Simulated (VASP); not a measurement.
# KLuS2 (R-3m) in VASP: a series of runs, part 2 of 2

VASP 6.6.1. The steps go on from the part before.

## Step 4: Electric field gradients, LDA (24.37 Å³/atom)

This run uses another cell than the first one, of 24.37 Å³/atom.

INCAR reads:

```
PREC = Accurate ; ENCUT = 520
EDIFF = 1E-8 ; ISMEAR = -1
SIGMA = 0.01 ; LREAL = False
LASPH = True ; NELM = 80
ALGO = Normal ; ISIF = 2
LWAVE = False ; LCHARG = False
GGA = CA ; LEFG = True
NBANDS = 31
```

KPOINTS reads:

```
regular mesh
0
Gamma
  7 7 7
```

POSCAR reads:

```
KLuS2
1.0
    1.9678974975      1.1361661499      7.2659474433
   -1.9678974975      1.1361661499      7.2659474433
    0.0000000000     -2.2723322998      7.2659474433
K Lu S
1 1 2
Direct
    0.0000000000      0.0000000000      0.0000000000
    0.5000000000      0.5000000000      0.5000000000
    0.2336900000      0.2336900000      0.2336900000
    0.7663100000      0.7663100000      0.7663100000
```

Potentials or basis: VASP PAW PBE potentials, release 64 (K_sv, Lu, S).

Launch:

```sh
$ cat potpaw_PBE.64/K_sv/POTCAR potpaw_PBE.64/Lu/POTCAR potpaw_PBE.64/S/POTCAR > POTCAR
$ mpirun -np 1 vasp_std > vasp.out
```

OUTCAR:

```text
PREC = Accurate
   ENCUT = 520
   EDIFF = 1E-8
   ISMEAR = -1
   LREAL = False
   LASPH = True
   NELM = 80
   ISIF = 2
   GGA = CA

 ion  position               nearest neighbor table
   1  0.000  0.000  0.000-   4 3.14   3 3.14   4 3.14   4 3.14   3 3.14   3 3.14
   2  0.500  0.500  0.500-   3 2.70   4 2.70   3 2.70   3 2.70   4 2.70   4 2.70
   3  0.234  0.234  0.234-   2 2.70   2 2.70   2 2.70   1 3.14   1 3.14   1 3.14
   4  0.766  0.766  0.766-   2 2.70   2 2.70   2 2.70   1 3.14   1 3.14   1 3.14

  LATTYP: Found a trigonal (rhomboedric) cell.
 ALAT       =     7.6129814350
 COS(alpha) =     0.8663634051

  Lattice vectors:

 A1 = (   1.9678974975,   1.1361661499,   7.2659474433)
 A2 = (  -1.9678974975,   1.1361661499,   7.2659474433)
 A3 = (   0.0000000000,  -2.2723322998,   7.2659474433)

Analysis of symmetry for initial positions (statically):
=====================================================================
 Subroutine PRICEL returns:
 Original cell was already a primitive cell.

 Routine SETGRP: Setting up the symmetry group for a
 trigonal (rhombohedral) supercell.

 Subroutine GETGRP returns: Found 12 space group operations
 (whereof 12 operations were pure point group operations)
 out of a pool of 12 trial point group operations.

The static configuration has the point symmetry D_3d.

Analysis of symmetry for dynamics (positions and initial velocities):
=====================================================================
 Subroutine PRICEL returns:
 Original cell was already a primitive cell.

 Routine SETGRP: Setting up the symmetry group for a
 trigonal (rhombohedral) supercell.
[... 983 lines left out ...]

  FORCE on cell =-STRESS in cart. coord.  units (eV):
  Direction    XX          YY          ZZ          XY          YZ          ZX
  --------------------------------------------------------------------------------------
  -------------------------------------------------------------------------------------
  Total       -1.8364598     -1.8364598     -1.8533008      0.0000000      0.0000000      0.0000000
  in kB      -30.1859034    -30.1859034    -30.4627203      0.0000000      0.0000000      0.0000000
  external PRESSURE =     -30.2781757 kB  Pullay stress =       0.0000000 kB

 VOLUME and BASIS-vectors are now :
 -----------------------------------------------------------------------------
  energy-cutoff  :      520.00
  volume of cell :       97.47
      direct lattice vectors                 reciprocal lattice vectors
     1.967897498  1.136166150  7.265947443     0.254078274  0.146692160  0.045876100
    -1.967897498  1.136166150  7.265947443    -0.254078274  0.146692160  0.045876100
     0.000000000 -2.272332300  7.265947443     0.000000000 -0.293384320  0.045876100

 POSITION                                       TOTAL-FORCE (eV/Angst)
 -----------------------------------------------------------------------------------
      0.00000      0.00000      0.00000        -0.000000     -0.000000      0.000000
      0.00000      0.00000     10.89892         0.000000      0.000000      0.000000
      0.00000      0.00000      5.09394        -0.000000      0.000000     -0.202500
      0.00000      0.00000     16.70390        -0.000000     -0.000000      0.202500
 -----------------------------------------------------------------------------------
    total drift:                                0.000000      0.000000     -0.000000

  FREE ENERGIE OF THE ION-ELECTRON SYSTEM (eV)
  ---------------------------------------------------
  free  energy   TOTEN  =       -23.4510715937 eV

  energy  without entropy=      -23.4510715937  energy(sigma->0) =      -23.45107159

 Electric field gradients (V/A^2)
---------------------------------------------------------------------
 ion       V_xx      V_yy      V_zz      V_xy      V_xz      V_yz
---------------------------------------------------------------------
   1       9.747     9.747   -19.494    -0.000    -0.000    -0.000
   2     -13.763   -13.763    27.525     0.000     0.000    -0.000
   3       0.816     0.816    -1.633     0.000     0.000    -0.000
   4       0.816     0.816    -1.633    -0.000    -0.000    -0.000
---------------------------------------------------------------------

 Electric field gradients after diagonalization (V/A^2)
 (convention: |V_zz| > |V_xx| > |V_yy|)
----------------------------------------------------------------------
 ion       V_xx      V_yy      V_zz     asymmetry (V_yy - V_xx)/ V_zz
----------------------------------------------------------------------
   1       9.747     9.747   -19.494       0.000
   2     -13.763   -13.763    27.525       0.000
   3       0.816     0.816    -1.633       0.000
   4       0.816     0.816    -1.633       0.000
----------------------------------------------------------------------

           NMR quadrupolar parameters

 Cq : quadrupolar parameter    Cq=e*Q*V_zz/h
 eta: asymmetry parameters     (V_yy - V_xx)/ V_zz
 Q  : nuclear electric quadrupole moment in mb (millibarn)
----------------------------------------------------------------------
 ion       Cq(MHz)       eta       Q (mb)
----------------------------------------------------------------------
   1      -0.047       0.000       1.000
   2       0.067       0.000       1.000
   3      -0.004       0.000       1.000
   4      -0.004       0.000       1.000
----------------------------------------------------------------------
```

OSZICAR:

```text
N       E                     dE             d eps       ncg     rms          rms(c)
DAV:   1     0.329421145890E+03    0.32942E+03   -0.19264E+04  3935   0.394E+03
DAV:   2     0.180441176065E+02   -0.31138E+03   -0.29362E+03  3287   0.638E+02
DAV:   3    -0.214391253740E+02   -0.39483E+02   -0.38811E+02  3705   0.124E+02
DAV:   4    -0.244656703223E+02   -0.30265E+01   -0.30069E+01  4584   0.327E+01
DAV:   5    -0.245610638728E+02   -0.95394E-01   -0.95292E-01  4005   0.437E+00    0.853E+00
DAV:   6    -0.234479401988E+02    0.11131E+01   -0.17199E+00  4367   0.701E+01    0.530E+00
DAV:   7    -0.234874499525E+02   -0.39510E-01   -0.27195E+00  3702   0.761E+00    0.347E+00
DAV:   8    -0.234524536696E+02    0.34996E-01   -0.29916E-01  3827   0.601E+00    0.160E+00
DAV:   9    -0.234507397874E+02    0.17139E-02   -0.24075E-02  3886   0.174E+00    0.205E-01
DAV:  10    -0.234509889987E+02   -0.24921E-03   -0.29117E-03  4467   0.358E-01    0.135E-01
DAV:  11    -0.234510551905E+02   -0.66192E-04   -0.25206E-04  4013   0.105E-01    0.488E-02
DAV:  12    -0.234510701082E+02   -0.14918E-04   -0.47461E-05  4244   0.696E-02    0.119E-02
DAV:  13    -0.234510713305E+02   -0.12223E-05   -0.11113E-05  4217   0.216E-02    0.366E-03
DAV:  14    -0.234510715640E+02   -0.23347E-06   -0.93895E-07  3622   0.603E-03    0.198E-03
DAV:  15    -0.234510715839E+02   -0.19912E-07   -0.18860E-07  4130   0.483E-03    0.974E-04
DAV:  16    -0.234510715960E+02   -0.12056E-07   -0.61104E-08  3334   0.262E-03    0.469E-04
DAV:  17    -0.234510715937E+02    0.22919E-08   -0.69775E-09  2253   0.152E-03
   1 F= -.23451072E+02 E0= -.23451072E+02  d E =-.147203E-14
```

stdout:

```text
POSCAR found type information on POSCAR K LuS
 POSCAR found :  3 types and       4 ions
 scaLAPACK will be used
 -----------------------------------------------------------------------------
|                                                                             |
|                                                                             |
|     You enforced a specific xc type in the INCAR file but a different       |
|     I HOPE YOU KNOW WHAT YOU ARE DOING!                                     |
|                                                                             |
 -----------------------------------------------------------------------------

 LDA part: xc-table for (Slater(with rela. corr.)+CA(PZ))
 , standard interpolation
 POSCAR, INCAR and KPOINTS ok, starting setup
 FFT: planning ... GRIDC
 FFT: planning ... GRID_SOFT
 FFT: planning ... GRID
 WAVECAR not read
 entering main loop
ion   1

ion   2

ion   3

ion   4
```

It took 8.6 min on 1 thread of Intel Xeon Platinum 8488C (Sapphire Rapids), shared host; peak memory 0.45 GiB.

Results:

```
Free energy                             : -23.4511 eV
Pressure                                : -3.0 GPa
Largest force                           : 0.203 eV/Å
Band gap on the k mesh                  : 2.08 eV (least direct gap 2.92 eV)
Largest electric field gradient by atom : K -19.5; Lu +27.5; S -1.6 V/Å²
```

Forces on the atoms (eV/Å):
```
K    0.000  0.000  0.000
Lu   0.000  0.000  0.000
S    0.000  0.000 -0.203
S    0.000  0.000  0.203
```

Levels at points of the mesh, in eV from the valence-band top:
| k point | band 20 | band 21 | band 22 | band 23 | band 24 | band 25 | band 26 | band 27 |
| --- | --- | --- | --- | --- | --- | --- | --- | --- |
| (0.00, 0.00, 0.00) | -1.78 | -0.35 | 0.00 | 0.00 | 3.31 | 3.50 | 3.50 | 3.55 |

Electric field gradients, principal values (V/Å²):
| atom | least | middle | greatest (by size) |
| --- | --- | --- | --- |
| 1 K | 9.747 | 9.747 | -19.494 |
| 2 Lu | -13.763 | -13.763 | 27.525 |
| 3 S | 0.816 | 0.816 | -1.633 |
| 4 S | 0.816 | 0.816 | -1.633 |

Caveat: the cell stands under tension; without QUAD_EFG the Cq values of the log hold for a quadrupole moment of 1 mb, not for the nuclei; the PAW data sets were made with another functional, which shifts forces and pressure a little; spin-orbit coupling is left out, which moves the levels of the heavy elements; an odd mesh through Γ misses points on the zone boundary, where band edges can lie.

## Step 5: Electric field gradients, LDA (zz strain of +1 %)

INCAR reads:

```
SYSTEM = KLuS2
PREC     = Accurate       ! precision mode
ENCUT    = 520            ! plane-wave cutoff, eV
EDIFF    = 1E-8           ! SCF threshold, eV
ISMEAR   = -1             ! smearing method
SIGMA    = 0.01           ! smearing width, eV
LREAL    = .False.        ! projectors in reciprocal space
LASPH    = .True.         ! aspherical terms in the spheres
NELM     = 80             ! most SCF steps
ALGO     = Normal         ! electronic algorithm
ISIF     = 2              ! what is computed and relaxed
LWAVE    = .False.        ! write WAVECAR
LCHARG   = .False.        ! write CHGCAR
GGA      = CA             ! functional
LEFG     = .True.       
NBANDS   = 31             ! bands
```

KPOINTS reads:

```
regular mesh
0
Gamma
  7 7 7
  0 0 0
```

POSCAR reads:

```
KLuS2
1.0
    1.9745012299      1.1399788166      7.3632333000
   -1.9745012299      1.1399788166      7.3632333000
    0.0000000000     -2.2799576331      7.3632333000
K Lu S
1 1 2
Direct
    0.0000000000      0.0000000000      0.0000000000
    0.5000000000      0.5000000000      0.5000000000
    0.2336900000      0.2336900000      0.2336900000
    0.7663100000      0.7663100000      0.7663100000
```

Potentials or basis: VASP PAW PBE potentials, release 64 (K_sv, Lu, S).

Launch:

```sh
$ cat potpaw_PBE.64/K_sv/POTCAR potpaw_PBE.64/Lu/POTCAR potpaw_PBE.64/S/POTCAR > POTCAR
$ mpirun -np 1 vasp_std > vasp.out
```

OUTCAR:

```text
SYSTEM = KLuS2
   PREC = Accurate
   ENCUT = 520
   EDIFF = 1E-8
   ISMEAR = -1
   LREAL = .False.
   LASPH = .True.
   NELM = 80
   ISIF = 2
   GGA = CA

 ion  position               nearest neighbor table
   1  0.000  0.000  0.000-   4 3.17   3 3.17   4 3.17   4 3.17   3 3.17   3 3.17
   2  0.500  0.500  0.500-   3 2.72   4 2.72   3 2.72   3 2.72   4 2.72   4 2.72
   3  0.234  0.234  0.234-   2 2.72   2 2.72   2 2.72   1 3.17   1 3.17   1 3.17
   4  0.766  0.766  0.766-   2 2.72   2 2.72   2 2.72   1 3.17   1 3.17   1 3.17

  LATTYP: Found a trigonal (rhomboedric) cell.
 ALAT       =     7.7081392981
 COS(alpha) =     0.8687662001

  Lattice vectors:

 A1 = (   1.9745012299,   1.1399788166,   7.3632333000)
 A2 = (  -1.9745012299,   1.1399788166,   7.3632333000)
 A3 = (   0.0000000000,  -2.2799576331,   7.3632333000)

Analysis of symmetry for initial positions (statically):
=====================================================================
[... 1022 lines left out ...]
      0.00000      0.00000      0.00000         0.000000      0.000000     -0.000000
      0.00000      0.00000     11.04485         0.000000      0.000000      0.000000
      0.00000      0.00000      5.16214         0.000000     -0.000000     -0.321507
      0.00000      0.00000     16.92756         0.000000      0.000000      0.321507
 -----------------------------------------------------------------------------------
    total drift:                                0.000000      0.000000     -0.000000

  FREE ENERGIE OF THE ION-ELECTRON SYSTEM (eV)
  ---------------------------------------------------
  free  energy   TOTEN  =       -23.4066073909 eV

  energy  without entropy=      -23.4066073909  energy(sigma->0) =      -23.40660739

 Electric field gradients (V/A^2)
---------------------------------------------------------------------
 ion       V_xx      V_yy      V_zz      V_xy      V_xz      V_yz
---------------------------------------------------------------------
   1      10.014    10.014   -20.028     0.000    -0.000    -0.000
   2     -11.803   -11.803    23.607    -0.000     0.000    -0.000
   3       0.068     0.068    -0.135     0.000     0.000    -0.000
   4       0.068     0.068    -0.135    -0.000    -0.000    -0.000
---------------------------------------------------------------------

 Electric field gradients after diagonalization (V/A^2)
 (convention: |V_zz| > |V_xx| > |V_yy|)
----------------------------------------------------------------------
 ion       V_xx      V_yy      V_zz     asymmetry (V_yy - V_xx)/ V_zz
----------------------------------------------------------------------
   1      10.014    10.014   -20.028       0.000
   2     -11.803   -11.803    23.607       0.000
   3       0.068     0.068    -0.135       0.000
   4       0.068     0.068    -0.135       0.000
----------------------------------------------------------------------

           NMR quadrupolar parameters

 Cq : quadrupolar parameter    Cq=e*Q*V_zz/h
 eta: asymmetry parameters     (V_yy - V_xx)/ V_zz
 Q  : nuclear electric quadrupole moment in mb (millibarn)
----------------------------------------------------------------------
 ion       Cq(MHz)       eta       Q (mb)
----------------------------------------------------------------------
   1      -0.048       0.000       1.000
   2       0.057       0.000       1.000
   3      -0.000       0.000       1.000
   4      -0.000       0.000       1.000
----------------------------------------------------------------------
```

It took 8.6 min on 1 thread of Intel Xeon Platinum 8488C (Sapphire Rapids), shared host; peak memory 0.46 GiB.

What came out:

- Free energy: -23.4066 eV
- Pressure: -4.0 GPa
- Largest force: 0.322 eV/Å
- Band gap on the k mesh: 2.10 eV (least direct gap 2.92 eV)
- Largest electric field gradient by atom: K -20.0; Lu +23.6; S -0.1 V/Å²

Forces on the atoms (eV/Å):
```
K    0.000  0.000  0.000
Lu   0.000  0.000  0.000
S    0.000  0.000 -0.322
S    0.000  0.000  0.322
```

Stress tensor (GPa, compression positive):
```
-3.82  0.00  0.00
 0.00 -3.82  0.00
 0.00  0.00 -4.48
```

Electric field gradients, principal values (V/Å²):
| atom | least | middle | greatest (by size) |
| --- | --- | --- | --- |
| 1 K | 10.014 | 10.014 | -20.028 |
| 2 Lu | -11.803 | -11.803 | 23.607 |
| 3 S | 0.068 | 0.068 | -0.135 |
| 4 S | 0.068 | 0.068 | -0.135 |

Caveat: the cell differs from its parent crystal (zz strain of +1 %); the cell stands under tension; without QUAD_EFG the Cq values of the log hold for a quadrupole moment of 1 mb, not for the nuclei; the PAW data sets were made with another functional, which shifts forces and pressure a little; spin-orbit coupling is left out, which moves the levels of the heavy elements; an odd mesh through Γ misses points on the zone boundary, where band edges can lie.

## Step 6: Summary

| cell | gap on the mesh (eV) | pressure (GPa) | largest force (eV/Å) |
| --- | --- | --- | --- |
| a = 7.535 Å, angles 30.0°, 4 atoms | 2.01 | -1.3 | 0.03 |
| a = 7.613 Å, angles 30.0°, 4 atoms | 2.08 | -3.0 | 0.20 |
| a = 7.708 Å, angles 29.7°, 4 atoms | 2.10 | -4.0 | 0.32 |

Alike in all rows: task electric field gradients; level LDA; potentials or basis VASP PAW PBE potentials, release 64 (K_sv, Lu, S); no spin polarisation; k mesh 7 × 7 × 7; cutoff (eV) 520; smearing fermi-dirac 0.01 eV.

Caveats: the PAW data sets were made with another functional, which shifts forces and pressure a little; spin-orbit coupling is left out, which moves the levels of the heavy elements; an odd mesh through Γ misses points on the zone boundary, where band edges can lie; the cell stands under tension (at least some runs).

Total energies depend on the potentials used, so only differences within one code and one set of settings carry meaning.
